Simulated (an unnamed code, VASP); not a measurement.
**GaAs in two plane-wave programs**

Wanted: the spread between two codes on one cell, functional and k mesh. The cell is taken from a series of runs on this material, whose earlier steps may have relaxed, scaled, displaced or heated it; both programs get it as it stands.

Calculated with the unnamed code; plane waves, with VASP 6.6.1 beside it; PBE.

### Step 1. Starting point

It takes space group R3m (No. 160, trigonal). Conventional cell: a = 4.185 Å, b = 4.185 Å, c = 9.837 Å, α = 90.00°, β = 90.00°, γ = 120.00°. Nearest to Ga lie 4 As at 2.49 to 2.54 Å. Nearest to As lie 4 Ga at 2.49 to 2.54 Å. Farther neighbours are not listed.

### Step 2. The unnamed code: zone-centre phonons, PBE

The unnamed code runs on its PAW soft_1 files.

Second derivatives magnify differences that forces hide, and they need a tight electronic threshold.

File input.yaml:

```yaml
crystal:
  lattice:
    - [-0.0796766391, 2.8794589567, 2.8794589567]
    - [2.8794589567, -0.0796766391, 2.8794589567]
    - [2.8794589567, 2.8794589567, -0.0796766391]
  atoms:
    - { symbol: Ga, position: [0.0016609005, 0.0016609005, 0.0016609005] }
    - { symbol: As, position: [0.7483390995, 0.7483390995, 0.7483390995] }
kpoints:
  mp_grid: { grid: [12, 12, 12] }
hamiltonian:
  xc: pbe
  pseudopotentials: { kind: paw, paw: { folder: soft_1 } }
scf:
  occupations: { method: gaussian, width: 0.02 }
output:
  eigenvalues: true
phonons:
  method: dfpt
```

Launch:

```
> dft run input.yaml --threads 4 --pin off --max-ram 10240MiB --backend cpu --events-out ev --progress --plain --runs-dir out
```

Numbers of over 12 decimals in the logs are rounded to 6 here.

Log:

```text
Engine: dft, aarch64-unknown-linux-gnu
Pseudopotentials: kind: paw
Pseudopotential: Ga, paw, valence charge 13, recommended cutoff 420 eV (normal), soft_1/Ga.paw
Pseudopotential: As, paw, valence charge 15, recommended cutoff 420 eV (normal), soft_1/As.paw
Functional definition: PBE
  parameter kappa = 0.804
  parameter beta = 0.066725
  exchange = pbe_x(kappa = kappa, mu = beta*pi^2/3)
  correlation = pbe_c(beta = beta)
Crystal: 2 atoms, lattice volume = 49.730 Å³
Basis set: ecut = 420 eV, 947 PW (Γ), exchange–correlation on 60×60×60 points (8 copies of the dense FFT grid, shifted against one another)
Bands: 18, of which v1, the nominal top of the filled ones, is band 14 counted from 1 (13 counted from 0)
Symmetry: 6 space group operations
k-points: 476 of 1728 (irreducible under 2 space group operations, time reversal used)
Non-local potential: Ga, projectors of the file, l = 0: 2, l = 1: 2, l = 2: 3, l = 3: 1
Non-local potential: As, projectors of the file, l = 0: 2, l = 1: 2, l = 2: 3, l = 3: 1
PAW form: soft (Blöchl's): semilocal exchange-correlation on the pseudo side does not see the compensation charge
PAW one-centre angular grid: Ga, 590 points (default); XC on 64 Gauss nodes
PAW one-centre angular grid: As, 590 points (default); XC on 64 Gauss nodes
Initial density: superposition of atomic densities (chi_scale 0.1, normalization cell, long waves kept (reshape's long-wave potential 0.00 eV rms))
Initial wavefunctions: pseudopotential atomic-orbital guess
Functional: x = pbe(κ = 0.804, μ = 0.219515), c = pbe(β = 0.066725)
SCF iter   1: F=—  HF=-8639.918434 eV  |F-HF|=—  |Δ(HF+E_count)|=         —  Δρ=4.04e-2  dr2=4.44e-1  ethr=3.10e-3  ⟨swp⟩=6.0  Hψ=40036  notcnv=0
preconditioner: auto → none  [insulator: Δε(μ)=0.147 eV  Ē_g=15.297 eV  σ=0.020 eV  W_gap=1.00  n_scr=14 (ndim 8)  ℏωp=22.3 eV  f_vac=0.012  D(μ)=0.00/eV (n_scr^D=0)  ε∞_Penn≈3.1]
SCF iter   2: F=—  HF=-8639.851672 eV  |F-HF|=—  |Δ(HF+E_count)|=   6.68e-2  Δρ=1.71e-2  dr2=8.22e-2  ethr=1.59e-3  ⟨swp⟩=2.0  Hψ=14280  notcnv=0
SCF iter   3: F=—  HF=-8639.847484 eV  |F-HF|=—  |Δ(HF+E_count)|=   4.19e-3  Δρ=6.05e-3  dr2=1.29e-2  ethr=2.93e-4  ⟨swp⟩=2.0  Hψ=14758  notcnv=0
SCF iter   4: F=—  HF=-8639.837750 eV  |F-HF|=—  |Δ(HF+E_count)|=   9.73e-3  Δρ=7.96e-4  dr2=1.13e-4  ethr=4.61e-5  ⟨swp⟩=3.0  Hψ=15847  notcnv=0
SCF iter   5: F=—  HF=-8639.837833 eV  |F-HF|=—  |Δ(HF+E_count)|=   8.35e-5  Δρ=2.32e-4  dr2=1.78e-5  ethr=4.03e-7  ⟨swp⟩=2.0  Hψ=15152  notcnv=0
SCF iter   6: F=—  HF=-8639.837839 eV  |F-HF|=—  |Δ(HF+E_count)|=   5.22e-6  Δρ=5.69e-5  dr2=1.31e-6  ethr=6.35e-8  ⟨swp⟩=2.0  Hψ=15232  notcnv=0
SCF iter   7: F=—  HF=-8639.837839 eV  |F-HF|=—  |Δ(HF+E_count)|=   6.89e-7  Δρ=1.13e-5  dr2=4.61e-8  ethr=4.67e-9  ⟨swp⟩=2.0  Hψ=15232  notcnv=0
SCF iter   8: F=—  HF=-8639.837839 eV  |F-HF|=—  |Δ(HF+E_count)|=   7.38e-8  Δρ=1.82e-6  dr2=1.41e-9  ethr=1.65e-10  ⟨swp⟩=2.0  Hψ=15232  notcnv=0
SCF iter   9: F=—  HF=-8639.837839 eV  |F-HF|=—  |Δ(HF+E_count)|=   1.97e-9  Δρ=5.77e-7  dr2=1.46e-10  ethr=5.02e-12  ⟨swp⟩=2.0  Hψ=15232  notcnv=0
SCF iter  10: F=—  HF=-8639.837839 eV  |F-HF|=—  |Δ(HF+E_count)|=  5.38e-10  Δρ=1.36e-7  dr2=1.35e-11  ethr=1.00e-12  ⟨swp⟩=2.0  Hψ=10472  notcnv=0
SCF iter  11: F=-8639.837839 eV  HF=-8639.837839 eV  |F-HF|=3.64e-12  |Δ(HF+E_count)|=    0.00e0  Δρ=3.20e-8  dr2=4.04e-13  ethr=1.00e-12  ⟨swp⟩=5.0  Hψ=36282  notcnv=0
SCF 1 converged in 11 iterations: F = -8639.837839 eV  dr2 = 4.04e-13
  greatest PAW one-centre occupation: 0.999 electrons in one spin orbital (limit 2), on the As atom at site 1 (counted from 0), in its partial waves of l = 2
DFPT response loops at Γ: preconditioner auto → Resta (q_TF=auto, 2.479 Å⁻¹)  ε∞=19.6 (no band partly filled); β = 1.00, the filter's whole step (`scf.mixing.beta` (0.50) is not read by the response loops at its default; to damp them type it under 1.00, their step now; it binds the ground state too); Broyden in place of MSR1
SCF converged after 11 iterations
Free energy (F): -8639.837839 eV
Harris-Foulkes:  -8639.837839 eV  (|F-HF|=3.64e-12)
Internal energy: -8639.837839 eV  (E = F + TS)
E sigma→0 (E₀):  -8639.837839 eV
Fermi energy:    6.813945 eV
--- Per-component energies (eV) ---
  E_band       = -348.662561
  E_kinetic    = 207.421034
  E_local      = -3796.474555  (includes V_loc(G=0)·N_el)
  E_nonlocal   = -486.721161
  E_hartree    = 2186.939078
  E_xc         = -132.752219
  E_vxc        = -128.393899  (∫ρ·V_xc dr)
  E_paw        = -4004.435222  (= ΣΔE_a)
  E_vpaw       = -518.371899  (= ΣTr[D̂ρ^β])
  E_aug_tail   = -0.000224  (compensation charges beyond the density's cutoff)
  E_ewald      = -2613.814570
  E_smearing   = -0.000000  (= −TS)
  E_closure    = 0.000000  (closes the sum)
  Σ components = -8639.837839   (vs F -8639.837839, Δ=0.00e0)
--- Band table (eV; the first three rows and the last of 476) ---
  k-point 0: bands = [... 10 lower, -5.3722, 6.4661, 6.6334, 6.6334, 6.8896, 10.2845, 10.2845, 10.7381]
  k-point 1: bands = [... 10 lower, -5.3032, 5.2795, 6.5451, 6.7338, 7.5944, 10.4308, 10.4353, 10.8428]
  k-point 2: bands = [... 10 lower, -5.1023, 3.9460, 6.3336, 6.5020, 7.9969, 10.7753, 10.9567, 11.2402]
  k-point 475: bands = [... 10 lower, -3.7460, 0.6116, 5.5362, 5.5362, 7.1212, 11.1415, 11.1415, 14.1510]
--- Phonons (Γ-DFPT): 2 representative perturbations + reference, on 476 of 1728 k-points (Σ response iterations 6) ---
  k mesh reduced under 2 symmetry operations, with k and −k counted as one. Each operation leaves every solved perturbation unchanged. A smaller set is not used because it would not reduce the number of displacements times k-points to solve
  ASR residual: 5.632e-5 → 0.000e0 eV/Å²; symmetrization residual: 1.632e-6 eV/Å²
  ASR residual per site (eV/Å²): 5.63e-5 1.46e-5
  Γ frequencies (cm⁻¹): 0.00 0.00 0.00 231.47 231.47 246.80
  non-analytic LO–TO correction: not included (Born effective charges unavailable; polar crystals: no LO–TO splitting at Γ)
```

It took 39 s on 4 threads of Arm Neoverse V1, shared host; peak memory 1.4 GiB.

### Step 3. VASP: zone-centre phonons, PBE

The same cell, functional, mesh and smearing now go to VASP, with its own data sets.

Lines of VASP's logs that name or quote its potential files are left out.

File INCAR:

```
SYSTEM = GaAs
PREC = Accurate
ENCUT = 500
EDIFF = 1E-08
NELM = 120
ISMEAR = 0
SIGMA = 0.02
LREAL = .FALSE.
ALGO = Normal
GGA = PE
NBANDS = 15
LORBIT = 11
LWAVE = .FALSE.
LCHARG = .FALSE.
ISIF = 2
IBRION = 8
LASPH = .TRUE.
GGA_COMPAT = .FALSE.
EFERMI = MIDGAP
KPAR = 2
```

File POSCAR:

```
GaAs
1.0
   -0.0796766391      2.8794589567      2.8794589567
    2.8794589567     -0.0796766391      2.8794589567
    2.8794589567      2.8794589567     -0.0796766391
Ga As
1 1
Direct
    0.0016609005      0.0016609005      0.0016609005
    0.7483390995      0.7483390995      0.7483390995
```

File KPOINTS:

```
Automatic mesh
0
Gamma
12 12 12
0 0 0
```

Potentials, in the order of the species: Ga_d and As (PBE family, release 64).

Launch:

```
> mpirun -np 2 vasp_std
```

Log:

```text
[banner, memory and clock lines left out]
running    2 mpi-ranks, on    1 nodes
 distrk:  each k-point on    1 cores,    2 groups
 distr:  one band on    1 cores,    1 groups

 POSCAR found type information on POSCAR GaAs
 POSCAR found :  2 types and       2 ions
 LDA part: xc-table for (Slater+PW92), standard interpolation
 POSCAR, INCAR and KPOINTS ok, starting setup
 FFT: planning ... GRIDC
 FFT: planning ... GRID_SOFT
 FFT: planning ... GRID
 WAVECAR not read
 entering main loop
       N       E                     dE             d eps       ncg     rms          rms(c)
DAV:   1     0.814112635346E+02    0.81411E+02   -0.88409E+03  5789   0.155E+03
DAV:   2    -0.182357193038E+01   -0.83235E+02   -0.79782E+02  6454   0.309E+02
DAV:   3    -0.827948410953E+01   -0.64559E+01   -0.64208E+01  6902   0.688E+01
DAV:   4    -0.838434881207E+01   -0.10486E+00   -0.10484E+00  6816   0.981E+00
DAV:   5    -0.838598006768E+01   -0.16313E-02   -0.16312E-02  7316   0.107E+00    0.263E+00
DAV:   6    -0.825599904641E+01    0.12998E+00   -0.22485E-01  8761   0.762E+00    0.156E+00
DAV:   7    -0.824152346032E+01    0.14476E-01   -0.54884E-02  7082   0.164E+00    0.547E-01
DAV:   8    -0.824247100567E+01   -0.94755E-03   -0.93751E-03  7014   0.112E+00    0.857E-02
DAV:   9    -0.824288341286E+01   -0.41241E-03   -0.95678E-04  7014   0.403E-01    0.544E-02
DAV:  10    -0.824294859347E+01   -0.65181E-04   -0.67290E-05  7158   0.724E-02    0.293E-02
DAV:  11    -0.824300439162E+01   -0.55798E-04   -0.81653E-05  6629   0.685E-02    0.381E-03
DAV:  12    -0.824300494241E+01   -0.55079E-06   -0.17211E-06  7196   0.164E-02    0.155E-03
DAV:  13    -0.824300530912E+01   -0.36672E-06   -0.53957E-07  6853   0.493E-03    0.546E-04
DAV:  14    -0.824300530129E+01    0.78317E-08   -0.21259E-08  7273   0.130E-03
   1 F= -.82430053E+01 E0= -.82430053E+01  d E =-.845735E-11
 Linear response reoptimize wavefunctions to high precision
DAV:   1    -0.824300535054E+01   -0.49250E-07   -0.52107E-09  6699   0.594E-04
DAV:   2    -0.824300535054E+01    0.00000E+00   -0.13657E-10  4998   0.940E-05
 Linear response DOF=           2
 Linear response progress:
  Degree of freedom:   1/  2
       N       E                     dE             d eps       ncg     rms          rms(c)
RMM:   1    -0.164257357974E+00   -0.16426E+00    0.62157E-02 18094   0.783E+00
RMM:   2    -0.163272070143E+00    0.98529E-03   -0.24760E-02 27404   0.132E+00    0.412E-02
RMM:   3    -0.163438703548E+00   -0.16663E-03   -0.34529E-03 28743   0.409E-01    0.257E-02
RMM:   4    -0.163259714803E+00    0.17899E-03   -0.17837E-03 30438   0.191E-01    0.942E-03
RMM:   5    -0.163238156839E+00    0.21558E-04   -0.51663E-05 30054   0.481E-02    0.436E-03
RMM:   6    -0.163252835302E+00   -0.14678E-04   -0.15259E-05 28808   0.199E-02    0.643E-04
RMM:   7    -0.163250072171E+00    0.27631E-05   -0.25939E-06 29539   0.846E-03    0.381E-04
RMM:   8    -0.163253291370E+00   -0.32192E-05   -0.12025E-06 29077   0.378E-03    0.161E-04
RMM:   9    -0.163255580109E+00   -0.22887E-05    0.93001E-07 28943   0.167E-03    0.342E-05
RMM:  10    -0.163255918226E+00   -0.33812E-06   -0.22707E-07 29761   0.809E-04    0.205E-05
RMM:  11    -0.163256265177E+00   -0.34695E-06    0.63737E-07 28561   0.384E-04    0.115E-05
RMM:  12    -0.163256162698E+00    0.10248E-06    0.15688E-07 29523   0.182E-04    0.531E-06
RMM:  13    -0.163256249080E+00   -0.86382E-07    0.18244E-07 29842   0.929E-05    0.199E-06
RMM:  14    -0.163256252262E+00   -0.31821E-08    0.63720E-08 28287   0.518E-05    0.231E-06
 first order change of Fermi-energy   0.16522E+01
 force on displaced ion       1 direction 1 :  -7.511  -0.322  -0.322
 Linear response progress:
  Degree of freedom:   2/  2
       N       E                     dE             d eps       ncg     rms          rms(c)
RMM:   1    -0.442546428998E-01   -0.44255E-01    0.64482E-02 31560   0.136E+00
RMM:   2    -0.435642696723E-01    0.69037E-03   -0.33479E-03 25353   0.333E-01    0.755E-02
RMM:   3    -0.435618392106E-01    0.24305E-05   -0.24361E-04 29088   0.109E-01    0.430E-02
RMM:   4    -0.437816493396E-01   -0.21981E-03   -0.38784E-05 29022   0.506E-02    0.417E-03
RMM:   5    -0.437948721194E-01   -0.13223E-04   -0.24955E-06 29371   0.142E-02    0.220E-03
RMM:   6    -0.437852642708E-01    0.96078E-05   -0.80101E-07 27687   0.533E-03    0.490E-04
RMM:   7    -0.437840180229E-01    0.12462E-05   -0.22682E-07 29300   0.195E-03    0.141E-04
RMM:   8    -0.437839227569E-01    0.95266E-07   -0.42045E-08 28433   0.797E-04    0.494E-05
RMM:   9    -0.437838368190E-01    0.85938E-07    0.68376E-09 28665   0.308E-04    0.129E-05
RMM:  10    -0.437837521423E-01    0.84677E-07   -0.18835E-09 27893   0.123E-04    0.495E-06
RMM:  11    -0.437837671128E-01   -0.14971E-07   -0.21634E-09 28894   0.526E-05    0.164E-06
RMM:  12    -0.437837685837E-01   -0.14709E-08   -0.17672E-09 28652   0.223E-05    0.657E-07
 first order change of Fermi-energy  -0.16517E+01
 force on displaced ion       2 direction 1 :  -7.502  -0.323  -0.323
 Linear response finished
```

Parts of OUTCAR (step 3):

```text
ion  position               nearest neighbor table
   1  0.002  0.002  0.002-   2 2.49   2 2.54   2 2.54   2 2.54
   2  0.748  0.748  0.748-   1 2.49   1 2.54   1 2.54   1 2.54

  LATTYP: Found a trigonal (rhomboedric) cell.
 ALAT       =     4.0729493163
 COS(alpha) =     0.4721485476

 Subroutine GETGRP returns: Found  6 space group operations
 (whereof  6 operations were pure point group operations)

The static configuration has the point symmetry C_3v.

 Found    189 irreducible k-points:

   k-points           NKPTS =    189   k-points in BZ     NKDIM =    189   number of bands    NBANDS=     15

   dimension x,y,z NGX =    30 NGY =   30 NGZ =   30
   dimension x,y,z NGXF=    60 NGYF=   60 NGZF=   60

   ENCUT  =  500.0 eV  36.75 Ry    6.06 a.u.   7.43  7.43  7.43*2*pi/ulx,y,z

   NELECT =      18.0000    total number of electrons

 k-points in reciprocal lattice and weights: Automatic mesh
   0.00000000  0.00000000  0.00000000       0.001
   0.08333333  0.00000000  0.00000000       0.003
   0.16666667  0.00000000  0.00000000       0.003
   0.25000000  0.00000000  0.00000000       0.003
   0.33333333  0.00000000 -0.00000000       0.003
   0.41666667  0.00000000 -0.00000000       0.003
   0.50000000  0.00000000  0.00000000       0.002
   0.08333333  0.08333333  0.00000000       0.003
   0.16666667  0.08333333  0.00000000       0.007
[...]
-0.41666667  0.50000000  0.41666667       0.003
   0.50000000  0.50000000  0.50000000       0.001

 average (electrostatic) potential at core
       1 -67.1400       2 -51.1183

  Total       -0.7407222     -0.7407222     -0.7407222      0.3897573      0.3897573      0.3897573
  in kB      -23.8641463    -23.8641463    -23.8641463     12.5569685     12.5569685     12.5569685
  external PRESSURE =     -23.8641463 kB  Pullay stress =       0.0000000 kB

  energy-cutoff  :      500.00
  volume of cell :       49.73
      direct lattice vectors                 reciprocal lattice vectors
    -0.079676639  2.879458957  2.879458957    -0.166597730  0.171338794  0.171338794
     2.879458957 -0.079676639  2.879458957     0.171338794 -0.166597730  0.171338794
     2.879458957  2.879458957 -0.079676639     0.171338794  0.171338794 -0.166597730

 POSITION                                       TOTAL-FORCE (eV/Angst)
 -----------------------------------------------------------------------------------
      0.00943      0.00943      0.00943         0.000522      0.000522      0.000522
      4.25000      4.25000      4.25000        -0.000522     -0.000522     -0.000522
 -----------------------------------------------------------------------------------
    total drift:                                0.000065      0.000065      0.000064

 Eigenvectors and eigenvalues of the dynamical matrix
 ----------------------------------------------------

   1 f  =    7.427383 THz    46.667624 2PiTHz  247.750831 cm-1    30.717174 meV
             X         Y         Z           dx          dy          dz
      0.009433  0.009433  0.009433    -0.415621   -0.415621   -0.415621
      4.249998  4.249998  4.249998     0.400740    0.400740    0.400740

   2 f  =    6.972651 THz    43.810458 2PiTHz  232.582598 cm-1    28.836554 meV
             X         Y         Z           dx          dy          dz
      0.009433  0.009433  0.009433     0.502191   -0.515708    0.013517
      4.249998  4.249998  4.249998    -0.484103    0.497133   -0.013030

   3 f  =    6.972651 THz    43.810458 2PiTHz  232.582598 cm-1    28.836554 meV
             X         Y         Z           dx          dy          dz
      0.009433  0.009433  0.009433    -0.305548   -0.282136    0.587684
      4.249998  4.249998  4.249998     0.294543    0.271974   -0.566517

   4 f/i=    0.001871 THz     0.011759 2PiTHz    0.062425 cm-1     0.007740 meV
             X         Y         Z           dx          dy          dz
      0.009433  0.009433  0.009433     0.400740    0.400740    0.400740
      4.249998  4.249998  4.249998     0.415621    0.415621    0.415621

   5 f/i=    0.002521 THz     0.015841 2PiTHz    0.084095 cm-1     0.010426 meV
             X         Y         Z           dx          dy          dz
      0.009433  0.009433  0.009433    -0.483827    0.497388   -0.013561
      4.249998  4.249998  4.249998    -0.501904    0.515972   -0.014068

   6 f/i=    0.002521 THz     0.015841 2PiTHz    0.084095 cm-1     0.010426 meV
             X         Y         Z           dx          dy          dz
      0.009433  0.009433  0.009433     0.294996    0.271508   -0.566505
      4.249998  4.249998  4.249998     0.306018    0.281653   -0.587671

 ELASTIC MODULI CONTR FROM IONIC RELAXATION (kBar)
 Direction    XX          YY          ZZ          XY          YZ          ZX
 --------------------------------------------------------------------------------
 XX          -3.2087     -3.1067     -3.1067    -10.7773    -13.5521    -11.1085
 YY          -3.1067     -3.2087     -3.1067    -11.1085    -10.7773    -13.5521
 ZZ          -3.1067     -3.1067     -3.2087    -13.5521    -11.1085    -10.7773
 XY         -10.7773    -11.1085    -13.5521    -89.4692    -21.9090    -21.9090
 YZ         -13.5521    -10.7773    -11.1085    -21.9090    -89.4692    -21.9090
 ZX         -11.1085    -13.5521    -10.7773    -21.9090    -21.9090    -89.4692
 --------------------------------------------------------------------------------
```

### Step 4. Differences

Known differences besides the potentials themselves: the data sets hold 28 valence electrons in the unnamed code (on its PAW soft_1 files) and 18 in VASP; the cutoff is 420 eV in the unnamed code and 500 eV in VASP. Total energies have different zeros and are not compared.

Compared:

| quantity | unnamed code | VASP | difference |
| --- | --- | --- | --- |
| optical mode 1 to 2 (cm⁻¹) | 231.5 | 232.6 | -0.48 % |
| optical mode 3 (cm⁻¹) | 246.8 | 247.8 | -0.38 % |

Modes are paired by rising frequency, not by their patterns, so a pair may set unlike modes beside each other; they are those without the splitting of longitudinal modes.

### Step 5. What came out

- r.m.s. difference of the optical zone-centre modes, each program's sorted by frequency (zone-centre phonons, PBE): 1.1 cm⁻¹

What this shows: The r.m.s. difference of the optical zone-centre modes, each program's sorted by frequency is 1.1 cm⁻¹ (zone-centre phonons, PBE). The data sets hold unlike numbers of valence electrons (28 in the unnamed code and 18 in VASP), so part of the differences may come from the potentials. Such differences can come from data sets, numerical settings and the points named under the comparisons, not from the functional's error against experiment.

[Lines on the potential files, build, host, timing and source positions are cut from VASP's logs without a mark.]

[Logs are printed without paths, hosts, clocks, repeated set-up lines and the standing remarks that a program may print on its own settings, such as how far it seeks lower states.]

[Hosts, paths, dates, database ids (printed as entryN), source tags and the programs' standing remarks are cut or masked in the printed files.]

[VASP runs that did not converge can be left out without a line of their own.]
